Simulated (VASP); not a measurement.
# BiPO4 (P2_1/m) in VASP: a series of runs, part 2 of 3

VASP 6.6.1. Earlier steps stand in the parts before.

## Step 3: Single point, BLYP+D3(BJ)

This run uses another cell than the first one, of 13.42 Å³/atom, 1.031 times its volume.

Input file INCAR:

```
SYSTEM = BiPO4
PREC     = Accurate       ! precision mode
ENCUT    = 520            ! plane-wave cutoff, eV
EDIFF    = 1E-7           ! SCF threshold, eV
ISMEAR   = 0              ! smearing method
SIGMA    = 0.02           ! smearing width, eV
LREAL    = .False.        ! projectors in reciprocal space
LASPH    = .True.         ! aspherical terms in the spheres
NELM     = 100            ! most SCF steps
ALGO     = Normal         ! electronic algorithm
ISIF     = 2              ! what is computed and relaxed
LWAVE    = .False.        ! write WAVECAR
LCHARG   = .False.        ! write CHGCAR
GGA      = B5             ! functional
ALDAX    = 1.0          
AGGAX    = 1.0          
AGGAC    = 1.0          
ALDAC    = 0.0          
IVDW     = 12             ! dispersion correction
VDW_S6   = 1.0          
VDW_S8   = 2.6996       
VDW_A1   = 0.4298       
VDW_A2   = 4.2359       
NBANDS   = 56             ! bands
```

Input file KPOINTS:

```
Automatic mesh
0
Gamma
  4 4 4
  0 0 0
```

Input file POSCAR:

```
BiPO4
1.0
    4.7530115102      0.0000000000      0.0098423063
    0.0000000000      7.1599201309      0.0000000000
   -0.4377069395      0.0000000000      4.7312774624
Bi P O
2 2 8
Direct
    0.8603952435      0.2500000000      0.8598204272
    0.1396047565      0.7500000000      0.1401795728
    0.3473716875      0.2500000000      0.3464349347
    0.6526283125      0.7500000000      0.6535650653
    0.1950774395      0.4198380924      0.1945096669
    0.6836004126      0.7500000000      0.3322304512
    0.8049225605      0.9198380924      0.8054903331
    0.8049225605      0.5801619076      0.8054903331
    0.1950774395      0.0801619076      0.1945096669
    0.3163995874      0.2500000000      0.6677695488
    0.6684599484      0.2500000000      0.3144025604
    0.3315400516      0.7500000000      0.6855974396
```

Potentials or basis: VASP PAW PBE potentials, release 64 (Bi_d, P, O).

The run is started by

```sh
$ cat potpaw_PBE.64/Bi_d/POTCAR potpaw_PBE.64/P/POTCAR potpaw_PBE.64/O/POTCAR > POTCAR
$ mpirun -np 1 vasp_std > vasp.out
```

OUTCAR:

```text
SYSTEM = BiPO4
   PREC = Accurate
   ENCUT = 520
   EDIFF = 1E-7
   ISMEAR = 0
   LREAL = .False.
   LASPH = .True.
   NELM = 100
   ISIF = 2
   GGA = B5
   IVDW = 12
 IVDW          = 12

 ion  position               nearest neighbor table
   1  0.860  0.250  0.860-   7 2.39   8 2.39  11 2.42  10 2.43   5 2.47   9 2.47  10 2.66  11 2.67
                             3 3.12   3 3.29
   2  0.140  0.750  0.140-   5 2.39   9 2.39  12 2.42   6 2.43   7 2.47   8 2.47   6 2.66  12 2.67
                             4 3.12   4 3.29
   3  0.347  0.250  0.346-  10 1.55  11 1.55   5 1.56   9 1.56   1 3.12   1 3.29
   4  0.653  0.750  0.654-   6 1.55  12 1.55   8 1.56   7 1.56   2 3.12   2 3.29
   5  0.195  0.420  0.195-   3 1.56   2 2.39   1 2.47
   6  0.684  0.750  0.332-   4 1.55   2 2.43   2 2.66
   7  0.805  0.920  0.805-   4 1.56   1 2.39   2 2.47
   8  0.805  0.580  0.805-   4 1.56   1 2.39   2 2.47
   9  0.195  0.080  0.195-   3 1.56   2 2.39   1 2.47
  10  0.316  0.250  0.668-   3 1.55   1 2.43   1 2.66
  11  0.668  0.250  0.314-   3 1.55   1 2.42   1 2.67
  12  0.332  0.750  0.686-   4 1.55   2 2.42   2 2.67

  LATTYP: Found a simple monoclinic cell.
 ALAT       =     4.7514812207
 B/A-ratio  =     1.5068817066
 C/A-ratio  =     1.0003242105
 COS(beta)  =    -0.0900579633

  Lattice vectors:

 A1 = (  -0.4377069395,   0.0000000000,   4.7312774624)
 A2 = (   0.0000000000,  -7.1599201309,   0.0000000000)
 A3 = (   4.7530115102,   0.0000000000,   0.0098423063)

Analysis of symmetry for initial positions (statically):
=====================================================================
 Subroutine PRICEL returns:
 Original cell was already a primitive cell.

 Routine SETGRP: Setting up the symmetry group for a
 simple monoclinic supercell.

 Subroutine GETGRP returns: Found  4 space group operations
 (whereof  2 operations were pure point group operations)
 out of a pool of  4 trial point group operations.

The static configuration has the point symmetry S_2 .
 The point group associated with its full space group is C_2h.

Analysis of symmetry for dynamics (positions and initial velocities):
=====================================================================
 Subroutine PRICEL returns:
 Original cell was already a primitive cell.

 Routine SETGRP: Setting up the symmetry group for a
 simple monoclinic supercell.

 Subroutine GETGRP returns: Found  4 space group operations
 (whereof  2 operations were pure point group operations)
 out of a pool of  4 trial point group operations.

The dynamic configuration has the point symmetry S_2 .
 The point group associated with its full space group is C_2h.

 Subroutine INISYM returns: Found  4 space group operations
 (whereof  2 operations are pure point group operations),
 and found     1 'primitive' translations

----------------------------------------------------------------------------------------

                                     Primitive cell

  volume of cell :     161.0418

  direct lattice vectors                    reciprocal lattice vectors
     4.753011510  0.000000000  0.009842306     0.210352628  0.000000000  0.019460454
     0.000000000  7.159920131  0.000000000     0.000000000  0.139666362  0.000000000
    -0.437706940  0.000000000  4.731277462    -0.000437589  0.000000000  0.211318924

  length of vectors
     4.753021701  7.159920131  4.751481221     0.211250888  0.139666362  0.211319377

[... 87 lines left out ...]
   ions per type =               2   2   8
   NGX,Y,Z   is equivalent  to a cutoff of  12.59, 12.54, 12.60 a.u.
   NGXF,Y,Z  is equivalent  to a cutoff of  25.18, 25.08, 25.19 a.u.
 SYSTEM =  BiPO4
   PREC   = accura    normal or accurate (medium, high low for compatibility)
   ISTART =      0    job   : 0-new  1-cont  2-samecut
   ICHARG =      2    charge: 1-file 2-atom 10-const
   ISPIN  =      1    spin polarized calculation?
   LNONCOLLINEAR =      F non collinear calculations
   LSORBIT =      F    spin-orbit coupling
   LASPH  =      T    aspherical Exc in radial PAW
   ENCUT  =  520.0 eV  38.22 Ry    6.18 a.u.   8.84 13.31  8.83*2*pi/ulx,y,z
   NELM   =    100;   NELMIN=  2; NELMDL= -5     # of ELM steps
   EDIFF  = 0.1E-06   stopping-criterion for ELM
   LREAL  =      F    real-space projection
   EDIFFG = 0.1E-05   stopping-criterion for IOM
   NSW    =      0    number of steps for IOM
   IBRION =     -1    ionic relax: 0-MD 1-quasi-New 2-CG
   NFREE  =      0    steps in history (QN), initial steepest desc. (CG)
   ISIF   =      2    stress and relaxation
   ISYM   =      2    0-nonsym 1-usesym 2-fastsym
   POTIM  = 0.5000    time-step for ionic-motion
   TEBEG  =    0.0;   TEEND  =   0.0 temperature during run
   PSTRESS=    0.0 pullay stress
   NELECT =      88.0000    total number of electrons
   NUPDOWN=      -1.0000    fix difference up-down
   EMIN   =  10.00;   EMAX   =-10.00  energy-range for DOS
   EFERMI =   0.00;   METHOD = LEGACY
   ISMEAR =     0;   SIGMA  =   0.02  broadening in eV -4-tet -1-fermi 0-gaus
   EFERMI_NEDOS =   21; number of points for ismear=-14 and -15
   IALGO  =     38    algorithm
   IMIX   =      4    mixing-type and parameters
     AMIX     =   0.40;   BMIX     =  1.00
     AMIX_MAG =   1.60;   BMIX_MAG =  1.00
  volume/ion in A,a.u.               =      13.42        90.56
  Fermi-wavevector in a.u.,A,eV,Ry     =   1.338411  2.529230 24.372716  1.791344
  Thomas-Fermi vector in A             =   2.466884
   LORBIT       =      0    0 simple, 1 ext, 2 COOP (PROOUT), +10 PAW based schemes
   GGA     = B5    functional components
   LHFCALC =     F    Hartree Fock is set to
   AEXX    =    0.0000 exact exchange contribution
   IVDW    =    12    specifies the selected vdW correction
   LEPSILON=     F    determine dielectric tensor
   LRPA    =     F    only Hartree local field effects (RPA)
 non-spin polarized calculation
 Gauss-broadening in eV      SIGMA  =   0.02
  energy-cutoff  :      520.00
  volume of cell :      161.04
 maximum number of plane-waves:      4362
   NGX = 17   NGY = 27   NGZ = 17

 number of electron      87.9999999 magnetization

 Free energy of the ion-electron system (eV)
  ---------------------------------------------------
  ext. energy  EPLUGINS =         0.00000000
  ---------------------------------------------------
  free energy    TOTEN  =       -76.92925488 eV

  energy without entropy =      -76.92925488  energy(sigma->0) =      -76.92925488

 E-fermi :   4.1534     XC(G=0):  -9.7287

 val. band max:        4.0500785714   @ k =   0.5000   0.5000   0.0000
 cond. band min:       7.8550847572   @ k =   0.5000   0.0000   0.0000
 fundamental gap:      3.8050061858
 Fermi energy:         4.1533595001

 k-point     1 :       0.0000    0.0000    0.0000
  band No.  band energies     occupation
      1     -17.8395      2.00000
      2     -17.7582      2.00000
      3     -17.7028      2.00000
      4     -17.7017      2.00000
      5     -17.6992      2.00000
      6     -17.6976      2.00000
[... 1405 lines left out ...]
     55      14.3758      0.00000
     56      14.4296      0.00000

 [... further k-points ...]

------------------------ aborting loop because EDIFF is reached ----------------------------------------

 Edisp (eV)   -5.16420

 E8    (eV) :    -3.5580

  FORCE on cell =-STRESS in cart. coord.  units (eV):
  Direction    XX          YY          ZZ          XY          YZ          ZX
  --------------------------------------------------------------------------------------
  -------------------------------------------------------------------------------------
  Total       0.00012    -0.08768     0.00576     0.00000     0.00000     0.02721
  in kB       0.00121    -0.87231     0.05726     0.00000     0.00000     0.27070
  external pressure =       -0.27 kB  Pullay stress =        0.00 kB

 VOLUME and BASIS-vectors are now :
 -----------------------------------------------------------------------------
  energy-cutoff  :      520.00
  volume of cell :      161.04
      direct lattice vectors                 reciprocal lattice vectors
     4.753011510  0.000000000  0.009842306     0.210352628  0.000000000  0.019460454
     0.000000000  7.159920131  0.000000000     0.000000000  0.139666362  0.000000000
    -0.437706940  0.000000000  4.731277462    -0.000437589  0.000000000  0.211318924

 POSITION                                       TOTAL-FORCE (eV/Angst)
 -----------------------------------------------------------------------------------
      3.71312      1.78998      4.07652        -0.013810      0.000000     -0.016432
      0.60219      5.36994      0.66460         0.013810      0.000000      0.016432
      1.49942      1.78998      1.64250        -0.002560      0.000000     -0.003145
      2.81588      5.36994      3.09862         0.002560      0.000000      0.003145
      0.84207      3.00601      0.92220         0.026611     -0.021145      0.029194
      3.10374      5.36994      1.57860        -0.006064      0.000000      0.027653
      3.47324      6.58597      3.81892        -0.026611     -0.021145     -0.029194
      3.47324      4.15391      3.81892        -0.026611      0.021145     -0.029194
      0.84207      0.57395      0.92220         0.026611      0.021145      0.029194
      1.21156      1.78998      3.16252         0.006064      0.000000     -0.027653
      3.03958      1.78998      1.49410        -0.028827      0.000000      0.004267
      1.27572      5.36994      3.24701         0.028827      0.000000     -0.004267
 -----------------------------------------------------------------------------------
    total drift:                                0.000000     -0.000000      0.000000

  FREE ENERGIE OF THE ION-ELECTRON SYSTEM (eV)
  ---------------------------------------------------
  free  energy   TOTEN  =       -82.0934560038 eV

  energy  without entropy=      -82.0934560038  energy(sigma->0) =      -82.09345600
```

It took 4.9 min on 1 thread of Intel Xeon Platinum 8375C at 2.90GHz (Ice Lake), shared host; peak memory 0.37 GiB.

What came out:

- Free energy: -82.0935 eV
- Pressure: 0.0 GPa
- Largest force: 0.045 eV/Å
- Band gap on the k mesh: 3.81 eV, indirect (least direct gap 4.12 eV)
- Dispersion energy per atom: -0.430 eV

Forces on the atoms (eV/Å):
```
Bi  -0.014  0.000 -0.016
Bi   0.014  0.000  0.016
P   -0.003  0.000 -0.003
P    0.003  0.000  0.003
O    0.027 -0.021  0.029
O   -0.006  0.000  0.028
O   -0.027 -0.021 -0.029
O   -0.027  0.021 -0.029
O    0.027  0.021  0.029
O    0.006  0.000 -0.028
O   -0.029  0.000  0.004
O    0.029  0.000 -0.004
```

Caveat: the PAW data sets were made with another functional, which shifts forces and pressure a little; spin-orbit coupling is left out, which moves the levels of the heavy elements. A k mesh can miss the band edges.

[end of part 2 of 3]
